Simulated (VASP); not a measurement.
# AlReGe (I4mm) in VASP: notebook

Runs on AlReGe. Level: PBEsol. Tasks: single point, relaxation of cell and atoms.

Everything below comes from runs of VASP 6.6.1. Logs are shortened: lines on timing, memory, paths and dates and some standing lists are left out, and cuts for length are marked.

### 1 The cell of the first run

It takes space group I4mm (No. 107, tetragonal). Conventional cell: a = 3.231 Å, b = 3.231 Å, c = 8.131 Å, α = 90.00°, β = 90.00°, γ = 90.00°. Within 3.5 Å of Al (site symmetry 4mm) lie 5 Ge at 2.66 to 2.68 Å and 5 Re at 2.66 to 2.70 Å and 4 Al at 3.23 Å. Re (site symmetry 4mm) has 5 Ge at 2.62 to 2.78 Å and 5 Al at 2.66 to 2.70 Å and 4 Re at 3.23 Å within 3.5 Å. Within 3.5 Å of Ge (site symmetry 4mm) lie 5 Re at 2.62 to 2.78 Å and 5 Al at 2.66 to 2.68 Å and 4 Ge at 3.23 Å.

### 2 Single point, PBEsol

INCAR

```
PREC = Accurate
ENCUT = 520
EDIFF = 1E-6
ISMEAR = 0
SIGMA = 0.01
LREAL = False
LASPH = True
NELM = 100
ALGO = Normal
ISIF = 2
LWAVE = False
LCHARG = True
GGA = PS
LELF = True
LVHAR = True
NBANDS = 19
```

KPOINTS

```
regular mesh
0
Gamma
  16 16 16
```

POSCAR

```
AlReGe
1.0
   -1.6153566647      1.6153566647      4.0655810448
    1.6153566647     -1.6153566647      4.0655810448
    1.6153566647      1.6153566647     -4.0655810448
Al Re Ge
1 1 1
Direct
    0.6649624734      0.6649624734      0.0000000000
    0.9968104255      0.9968104255      0.0000000000
    0.3382271012      0.3382271012      0.0000000000
```

Potentials or basis: VASP PAW PBE potentials, release 64 (Al, Re, Ge_d).

Started as:

```sh
$ cat potpaw_PBE.64/Al/POTCAR potpaw_PBE.64/Re/POTCAR potpaw_PBE.64/Ge_d/POTCAR > POTCAR
$ mpirun -np 1 vasp_std > vasp.out
```

OUTCAR:

```text
PREC = Accurate
   ENCUT = 520
   EDIFF = 1E-6
   ISMEAR = 0
   LREAL = False
   LASPH = True
   NELM = 100
   ISIF = 2
   GGA = PS

 ion  position               nearest neighbor table
   1  0.665  0.665  0.000-   3 2.66   2 2.66   2 2.66   2 2.66   2 2.66   3 2.68   3 2.68   3 2.68
                             3 2.68   2 2.70
   2  0.997  0.997  0.000-   3 2.62   3 2.62   3 2.62   3 2.62   1 2.66   1 2.66   1 2.66   1 2.66
                             1 2.70   3 2.78
   3  0.338  0.338  0.000-   2 2.62   2 2.62   2 2.62   2 2.62   1 2.66   1 2.68   1 2.68   1 2.68
                             1 2.68   2 2.78

  LATTYP: Found a body centered tetragonal cell.
 ALAT       =     3.2307133294
 C/A-ratio  =     2.5168318141

  Lattice vectors:

 A1 = (  -1.6153566647,   1.6153566647,   4.0655810448)
 A2 = (   1.6153566647,  -1.6153566647,   4.0655810448)
 A3 = (   1.6153566647,   1.6153566647,  -4.0655810448)

Analysis of symmetry for initial positions (statically):
=====================================================================
 Subroutine PRICEL returns:
 Original cell was already a primitive cell.

 Routine SETGRP: Setting up the symmetry group for a
 body centered tetragonal supercell.

 Subroutine GETGRP returns: Found  8 space group operations
 (whereof  8 operations were pure point group operations)
 out of a pool of 16 trial point group operations.

The static configuration has the point symmetry C_4v.

Analysis of symmetry for dynamics (positions and initial velocities):
=====================================================================
 Subroutine PRICEL returns:
 Original cell was already a primitive cell.

 Routine SETGRP: Setting up the symmetry group for a
 body centered tetragonal supercell.

 Subroutine GETGRP returns: Found  8 space group operations
 (whereof  8 operations were pure point group operations)
 out of a pool of 16 trial point group operations.

The dynamic configuration has the point symmetry C_4v.

 Subroutine INISYM returns: Found  8 space group operations
 (whereof  8 operations are pure point group operations),
 and found     1 'primitive' translations

----------------------------------------------------------------------------------------

                                     Primitive cell

  volume of cell :      42.4345

  direct lattice vectors                    reciprocal lattice vectors
    -1.615356665  1.615356665  4.065581045     0.000000000  0.309529165  0.122983651
     1.615356665 -1.615356665  4.065581045     0.309529165  0.000000000  0.122983651
     1.615356665  1.615356665 -4.065581045     0.309529165  0.309529165  0.000000000

  length of vectors
     4.663443314  4.663443314  4.663443314     0.333066484  0.333066484  0.437740343

  position of ions in fractional coordinates (direct lattice)
     0.664962473  0.664962473  0.000000000
     0.996810426  0.996810426  0.000000000
     0.338227101  0.338227101  0.000000000

  ion indices of the primitive-cell ions
   primitive index   ion index
                 1           1
                 2           2
                 3           3

----------------------------------------------------------------------------------------

 KPOINTS: regular mesh

Automatic generation of k-mesh.
 Grid dimensions read from file:
 generate k-points for:   16   16   16

 Generating k-lattice:

  Cartesian coordinates                     Fractional coordinates (reciprocal lattice)
     0.000000000  0.019345573  0.007686478     0.062500000 -0.000000000  0.000000000
     0.019345573  0.000000000  0.007686478    -0.000000000  0.062500000  0.000000000
     0.019345573  0.019345573  0.000000000     0.000000000  0.000000000  0.062500000

  Length of vectors
     0.020816655  0.020816655  0.027358771

  Shift w.r.t. Gamma in fractional coordinates (k-lattice)
     0.000000000  0.000000000  0.000000000

 Subroutine IBZKPT returns following result:
 ===========================================

 Found    349 irreducible k-points:

 Following reciprocal coordinates:
            Coordinates               Weight
  0.000000  0.000000  0.000000      1.000000
  0.062500 -0.000000  0.000000      8.000000
  0.125000 -0.000000  0.000000      8.000000
  0.187500  0.000000 -0.000000      8.000000
  0.250000 -0.000000  0.000000      8.000000
  0.312500 -0.000000  0.000000      8.000000
[... 16 lines left out ...]
 -0.125000  0.062500 -0.000000     16.000000
 -0.062500  0.062500  0.000000      4.000000
 [... further k-points ...]
   k-points           NKPTS =    349   k-points in BZ     NKDIM =    349   number of bands    NBANDS=     19
   number of dos      NEDOS =    301   number of ions     NIONS =      3
   total plane-waves  NPLWV =  46656
   dimension x,y,z NGX =    36 NGY =   36 NGZ =   36
   dimension x,y,z NGXF=    72 NGYF=   72 NGZF=   72
   ions per type =               1   1   1
   NGX,Y,Z   is equivalent  to a cutoff of  12.83, 12.83, 12.83 a.u.
   NGXF,Y,Z  is equivalent  to a cutoff of  25.67, 25.67, 25.67 a.u.
 SYSTEM =  unknown system
   PREC   = accura    normal or accurate (medium, high low for compatibility)
   ISTART =      0    job   : 0-new  1-cont  2-samecut
   ICHARG =      2    charge: 1-file 2-atom 10-const
   ISPIN  =      1    spin polarized calculation?
   LNONCOLLINEAR =      F non collinear calculations
   LSORBIT =      F    spin-orbit coupling
   LASPH  =      T    aspherical Exc in radial PAW
   ENCUT  =  520.0 eV  38.22 Ry    6.18 a.u.   8.67  8.67  8.67*2*pi/ulx,y,z
   NELM   =    100;   NELMIN=  2; NELMDL= -5     # of ELM steps
   EDIFF  = 0.1E-05   stopping-criterion for ELM
   LREAL  =      F    real-space projection
   EDIFFG = 0.1E-04   stopping-criterion for IOM
   NSW    =      0    number of steps for IOM
   IBRION =     -1    ionic relax: 0-MD 1-quasi-New 2-CG
   NFREE  =      0    steps in history (QN), initial steepest desc. (CG)
   ISIF   =      2    stress and relaxation
   ISYM   =      2    0-nonsym 1-usesym 2-fastsym
   POTIM  = 0.5000    time-step for ionic-motion
   TEBEG  =    0.0;   TEEND  =   0.0 temperature during run
   PSTRESS=    0.0 pullay stress
   NELECT =      24.0000    total number of electrons
   NUPDOWN=      -1.0000    fix difference up-down
   EMIN   =  10.00;   EMAX   =-10.00  energy-range for DOS
   EFERMI =   0.00;   METHOD = LEGACY
   ISMEAR =     0;   SIGMA  =   0.01  broadening in eV -4-tet -1-fermi 0-gaus
   EFERMI_NEDOS =   21; number of points for ismear=-14 and -15
   IALGO  =     38    algorithm
   IMIX   =      4    mixing-type and parameters
     AMIX     =   0.40;   BMIX     =  1.00
     AMIX_MAG =   1.60;   BMIX_MAG =  1.00
  volume/ion in A,a.u.               =      14.14        95.45
  Fermi-wavevector in a.u.,A,eV,Ry     =   1.353855  2.558415 24.938429  1.832923
  Thomas-Fermi vector in A             =   2.481075
   LORBIT       =      0    0 simple, 1 ext, 2 COOP (PROOUT), +10 PAW based schemes
   GGA     = PS    functional components
   LHFCALC =     F    Hartree Fock is set to
   AEXX    =    0.0000 exact exchange contribution
   IVDW    =     0    specifies the selected vdW correction
   LEPSILON=     F    determine dielectric tensor
   LRPA    =     F    only Hartree local field effects (RPA)
 non-spin polarized calculation
 Gauss-broadening in eV      SIGMA  =   0.01
  energy-cutoff  :      520.00
  volume of cell :       42.43
 maximum number of plane-waves:      1164
   NGX = 17   NGY = 17   NGZ = 17

 number of electron      24.0000004 magnetization

 Free energy of the ion-electron system (eV)
  ---------------------------------------------------
  ext. energy  EPLUGINS =         0.00000000
  ---------------------------------------------------
  free energy    TOTEN  =       -23.24784146 eV

  energy without entropy =      -23.24784146  energy(sigma->0) =      -23.24784146

 E-fermi :   9.2691     XC(G=0): -12.6237

 val. band max:        9.2209991555   @ k =   0.5000   0.5000   0.5000
 cond. band min:       9.3253715355   @ k =  -0.3750   0.4375   0.3750
 fundamental gap:      0.1043723800
 Fermi energy:         9.2690977452

 k-point     1 :       0.0000    0.0000    0.0000
  band No.  band energies     occupation
      1     -15.4728      2.00000
      2     -15.4476      2.00000
      3     -15.4406      2.00000
      4     -15.4348      2.00000
      5     -15.4348      2.00000
      6      -4.1204      2.00000
[... 11 lines left out ...]
     18      15.7176      0.00000
     19      15.7176      0.00000

 k-point     2 :       0.0625   -0.0000    0.0000
  band No.  band energies     occupation
      1     -15.4713      2.00000
      2     -15.4471      2.00000
      3     -15.4413      2.00000
      4     -15.4357      2.00000
      5     -15.4348      2.00000
      6      -4.0502      2.00000
[... 11 lines left out ...]
     18      15.8052      0.00000
     19      16.0809      0.00000

 k-point     3 :       0.1250   -0.0000    0.0000
  band No.  band energies     occupation
      1     -15.4674      2.00000
      2     -15.4453      2.00000
      3     -15.4432      2.00000
      4     -15.4382      2.00000
      5     -15.4349      2.00000
      6      -3.8413      2.00000
[... 11 lines left out ...]
     18      16.1083      0.00000
     19      17.1182      0.00000

 k-point     4 :       0.1875    0.0000   -0.0000
  band No.  band energies     occupation
      1     -15.4630      2.00000
      2     -15.4456      2.00000
      3     -15.4427      2.00000
      4     -15.4405      2.00000
      5     -15.4353      2.00000
      6      -3.4999      2.00000
[... 407 lines left out ...]
     18      16.5198      0.00000
     19      18.5599      0.00000

 k-point    23 :      -0.1250    0.0625   -0.0000
  band No.  band energies     occupation
      1     -15.4657      2.00000
      2     -15.4449      2.00000
      3     -15.4439      2.00000
      4     -15.4381      2.00000
      5     -15.4356      2.00000
      6      -3.8085      2.00000
[... 11 lines left out ...]
     18      16.2438      0.00000
     19      17.1959      0.00000

 k-point    24 :      -0.0625    0.0625    0.0000
  band No.  band energies     occupation
      1     -15.4697      2.00000
      2     -15.4466      2.00000
      3     -15.4420      2.00000
      4     -15.4358      2.00000
      5     -15.4355      2.00000
      6      -3.9985      2.00000
[... 11 lines left out ...]
     18      16.0991      0.00000
     19      16.1224      0.00000

 [... further k-points ...]

------------------------ aborting loop because EDIFF is reached ----------------------------------------

  FORCE on cell =-STRESS in cart. coord.  units (eV):
  Direction    XX          YY          ZZ          XY          YZ          ZX
  --------------------------------------------------------------------------------------
  -------------------------------------------------------------------------------------
  Total        0.0845343      0.0845343      0.0840848      0.0000000     -0.0000000      0.0000000
  in kB        3.1917159      3.1917159      3.1747425      0.0000000     -0.0000000      0.0000000
  external PRESSURE =       3.1860581 kB  Pullay stress =       0.0000000 kB

 VOLUME and BASIS-vectors are now :
 -----------------------------------------------------------------------------
  energy-cutoff  :      520.00
  volume of cell :       42.43
      direct lattice vectors                 reciprocal lattice vectors
    -1.615356665  1.615356665  4.065581045     0.000000000  0.309529165  0.122983651
     1.615356665 -1.615356665  4.065581045     0.309529165  0.000000000  0.122983651
     1.615356665  1.615356665 -4.065581045     0.309529165  0.309529165  0.000000000

 POSITION                                       TOTAL-FORCE (eV/Angst)
 -----------------------------------------------------------------------------------
      0.00000      0.00000      5.40692         0.000000      0.000000      0.007527
      0.00000      0.00000      8.10523         0.000000      0.000000      0.008722
      0.00000      0.00000      2.75018        -0.000000     -0.000000     -0.016249
 -----------------------------------------------------------------------------------
    total drift:                                0.000001      0.000001      0.000400

  FREE ENERGIE OF THE ION-ELECTRON SYSTEM (eV)
  ---------------------------------------------------
  free  energy   TOTEN  =       -23.2478414568 eV

  energy  without entropy=      -23.2478414568  energy(sigma->0) =      -23.24784146
```

It took 2.7 min on 1 thread of Intel Xeon 6975P-C (Granite Rapids), shared host; peak memory 0.45 GiB.

Results:

- Free energy: -23.2478 eV
- Pressure: 0.3 GPa
- Largest force: 0.016 eV/Å
- Band gap on the k mesh: 0.10 eV (least direct gap 0.76 eV)

Forces in eV/Å, atoms in the order of the input:
```
Al   0.000  0.000  0.008
Re   0.000  0.000  0.009
Ge   0.000  0.000 -0.016
```

Levels at points of the mesh, in eV from the valence-band top:
```csv
k point,band 10,band 11,band 12,band 13,band 14,band 15
"(0.00, 0.00, 0.00)",-2.35,-2.35,-0.05,3.10,4.01,4.01
"(0.50, 0.00, 0.00)",-2.64,-2.60,-0.69,1.60,3.27,4.55
"(0.50, 0.50, 0.00)",-3.07,-3.05,-1.11,1.66,2.38,3.41
"(0.50, 0.50, 0.50)",-1.08,-1.08,0.00,0.76,0.76,5.43
```

Caveat: the PAW data sets were made with another functional, which shifts forces and pressure a little; spin-orbit coupling is left out, which moves the levels of the heavy elements.

[end of part 1 of 2]
